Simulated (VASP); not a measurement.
# Rh4N in VASP: a series of runs, part 2 of 2

VASP 6.6.1.

## (4) Single point, PBEsol

Input file INCAR:

```
ALGO = Fast
DIPOL = 0.5 0.5 0.491
EDIFF = 1E-7
ENCUT = 520
GGA = PS
IDIPOL = 3
ISIF = 2
ISMEAR = 0
LASPH = T
LCHARG = T
LDIPOL = T
LELF = T
LREAL = F
LVACPOTAV = T
LVHAR = T
LWAVE = F
NBANDS = 40
NELM = 100
PREC = Accurate
SIGMA = 0.1
```

Input file KPOINTS:

```
k-points
0
Gamma
  11 11 1
```

Input file POSCAR:

```
Rh4N
1.0
    2.6728587948      0.0000000000      0.0000000000
    0.0000000000      2.6728587948      0.0000000000
    0.0000000000      0.0000000000     24.6699897369
Rh N
4 1
Direct
    0.5000000000      0.5000000000      0.3445481774
    0.0000000000      0.0000000000      0.4211593394
    0.5000000000      0.5000000000      0.4953762050
    0.0000000000      0.0000000000      0.5814408782
    0.5000000000      0.5000000000      0.6144990592
```

Potentials or basis: VASP PAW PBE potentials, release 64 (Rh_pv, N).

Launch:

```bash
cat potpaw_PBE.64/Rh_pv/POTCAR potpaw_PBE.64/N/POTCAR > POTCAR
mpirun -np 1 vasp_std > vasp.out
```

OUTCAR:

```text
EDIFF = 1E-7
   ENCUT = 520
   GGA = PS
   ISIF = 2
   ISMEAR = 0
   LASPH = T
   LREAL = F
   NELM = 100
   PREC = Accurate

 ion  position               nearest neighbor table
   1  0.500  0.500  0.345-   2 2.67   2 2.67   2 2.67   2 2.67
   2  0.000  0.000  0.421-   3 2.63   3 2.63   3 2.63   3 2.63   1 2.67   1 2.67   1 2.67   1 2.67

   3  0.500  0.500  0.495-   2 2.63   2 2.63   2 2.63   2 2.63   4 2.84   4 2.84   4 2.84   4 2.84

   4  0.000  0.000  0.581-   5 2.06   5 2.06   5 2.06   5 2.06   3 2.84   3 2.84   3 2.84   3 2.84

   5  0.500  0.500  0.614-   4 2.06   4 2.06   4 2.06   4 2.06

  LATTYP: Found a simple tetragonal cell.
 ALAT       =     2.6728587948
 C/A-ratio  =     9.2298140796

  Lattice vectors:

 A1 = (   2.6728587948,   0.0000000000,   0.0000000000)
 A2 = (   0.0000000000,   2.6728587948,   0.0000000000)
 A3 = (   0.0000000000,   0.0000000000,  24.6699897369)

Analysis of symmetry for initial positions (statically):
=====================================================================
 Subroutine PRICEL returns:
 Original cell was already a primitive cell.

 Routine SETGRP: Setting up the symmetry group for a
 simple tetragonal supercell.

 Subroutine GETGRP returns: Found  8 space group operations
 (whereof  8 operations were pure point group operations)
 out of a pool of 16 trial point group operations.

The static configuration has the point symmetry C_4v.

Analysis of symmetry for dynamics (positions and initial velocities):
=====================================================================
 Subroutine PRICEL returns:
 Original cell was already a primitive cell.

 Routine SETGRP: Setting up the symmetry group for a
 simple tetragonal supercell.

 Subroutine GETGRP returns: Found  8 space group operations
 (whereof  8 operations were pure point group operations)
 out of a pool of 16 trial point group operations.

The dynamic configuration has the point symmetry C_4v.
[... 128 lines left out ...]
   AEXX    =    0.0000 exact exchange contribution
   IVDW    =     0    specifies the selected vdW correction
   LEPSILON=     F    determine dielectric tensor
   LRPA    =     F    only Hartree local field effects (RPA)
 non-spin polarized calculation
 RMM-DIIS sequential band-by-band and
 Gauss-broadening in eV      SIGMA  =   0.10
  energy-cutoff  :      520.00
  volume of cell :      176.25
 maximum number of plane-waves:      4777
 NGX is ok and might be reduce to    20
   NGX =  9   NGY =  9   NGZ = 91

 dipolmoment           0.000000      0.000000     -0.222942 electrons x Angstroem

 number of electron      64.9999989 magnetization

 dipolmoment           0.000000      0.000000      0.046728 electrons x Angstroem

 Free energy of the ion-electron system (eV)
  ---------------------------------------------------
  ext. energy  EPLUGINS =         0.00000000
  ---------------------------------------------------
  free energy    TOTEN  =       -38.00034202 eV

  energy without entropy =      -37.96494188  energy(sigma->0) =      -37.98264195

 E-fermi :   0.2158     XC(G=0):  -5.5561

 val. band max:        0.2116687974   @ k =   0.3636   0.3636   0.0000
 cond. band min:       0.2357225430   @ k =   0.0909   0.0909   0.0000
 fundamental gap:      0.0240537456
 Fermi energy:         0.2157736611

 k-point     1 :       0.0000    0.0000    0.0000
  band No.  band energies     occupation
      1     -47.2072      2.00000
      2     -47.2072      2.00000
      3     -46.9673      2.00000
      4     -46.7526      2.00000
      5     -46.4837      2.00000
      6     -46.4837      2.00000
[... 892 lines left out ...]
     39       8.0089      0.00000
     40       9.0674      0.00000

------------------------ aborting loop because EDIFF is reached ----------------------------------------

 vacuum level on the upper side and lower side of the slab       (xc-potential included)         0.350        -0.573

  FORCE on cell =-STRESS in cart. coord.  units (eV):
  Direction    XX          YY          ZZ          XY          YZ          ZX
  --------------------------------------------------------------------------------------
  -------------------------------------------------------------------------------------
  Total       -2.0015987     -2.0015987     -1.3108467      0.0000000      0.0000000      0.0000000
  in kB      -18.1956093    -18.1956093    -11.9163018      0.0000000      0.0000000      0.0000000
  external PRESSURE =     -16.1025068 kB  Pullay stress =       0.0000000 kB

 VOLUME and BASIS-vectors are now :
 -----------------------------------------------------------------------------
  energy-cutoff  :      520.00
  volume of cell :      176.25
      direct lattice vectors                 reciprocal lattice vectors
     2.672858795  0.000000000  0.000000000     0.374131249  0.000000000  0.000000000
     0.000000000  2.672858795  0.000000000     0.000000000  0.374131249  0.000000000
     0.000000000  0.000000000 24.669989737     0.000000000  0.000000000  0.040535080

 POSITION                                       TOTAL-FORCE (eV/Angst)
 -----------------------------------------------------------------------------------
      1.33643      1.33643      8.50000         0.000000      0.000000      0.658801
      0.00000      0.00000     10.39000         0.000000      0.000000     -0.651652
      1.33643      1.33643     12.22093         0.000000     -0.000000     -0.009641
      0.00000      0.00000     14.34414         0.000000      0.000000      0.013097
      1.33643      1.33643     15.15969         0.000000      0.000000     -0.010605
 -----------------------------------------------------------------------------------
    total drift:                                0.000000      0.000000     -0.000268

  FREE ENERGIE OF THE ION-ELECTRON SYSTEM (eV)
  ---------------------------------------------------
  free  energy   TOTEN  =       -38.0003420188 eV

  energy  without entropy=      -37.9649418772  energy(sigma->0) =      -37.98264195

 vacuum level on the upper side and lower side of the slab         6.551         5.367
```

stdout:

```text
POSCAR found type information on POSCAR RhN
 POSCAR found :  2 types and       5 ions
 scaLAPACK will be used
 -----------------------------------------------------------------------------
|                                                                             |
|                                                                             |
|     You enforced a specific xc type in the INCAR file but a different       |
|     I HOPE YOU KNOW WHAT YOU ARE DOING!                                     |
|                                                                             |
 -----------------------------------------------------------------------------

 LDA part: xc-table for (Slater+PW92), standard interpolation
 POSCAR, INCAR and KPOINTS ok, starting setup
 FFT: planning ... GRIDC
 FFT: planning ... GRID_SOFT
 FFT: planning ... GRID
 WAVECAR not read
 entering main loop
```

It took 2.5 min on 1 thread of Intel Xeon 6975P-C (Granite Rapids), shared host; peak memory 0.33 GiB.

What came out:

| Item | Value |
| --- | --- |
| Free energy | -38.0003 eV |
| Largest force | 0.659 eV/Å |
| Band gap on the k mesh | none (metal or under the smearing width) |
| Work function of the upper face | 6.34 eV |
| Work function of the lower face | 5.15 eV |

Forces on the atoms (eV/Å):
```
Rh   0.000  0.000  0.659
Rh   0.000  0.000 -0.652
Rh   0.000  0.000 -0.010
Rh   0.000  0.000  0.013
N    0.000  0.000 -0.011
```

Levels at points of the mesh, in eV from the Fermi level:
```
           k point  band 30  band 31  band 32  band 33  band 34  band 35
(0.00, 0.00, 0.00)    -1.06    -0.82    -0.79     0.13     0.37     0.37
```

Caveat: the PAW data sets were made with another functional, which shifts forces and pressure a little.
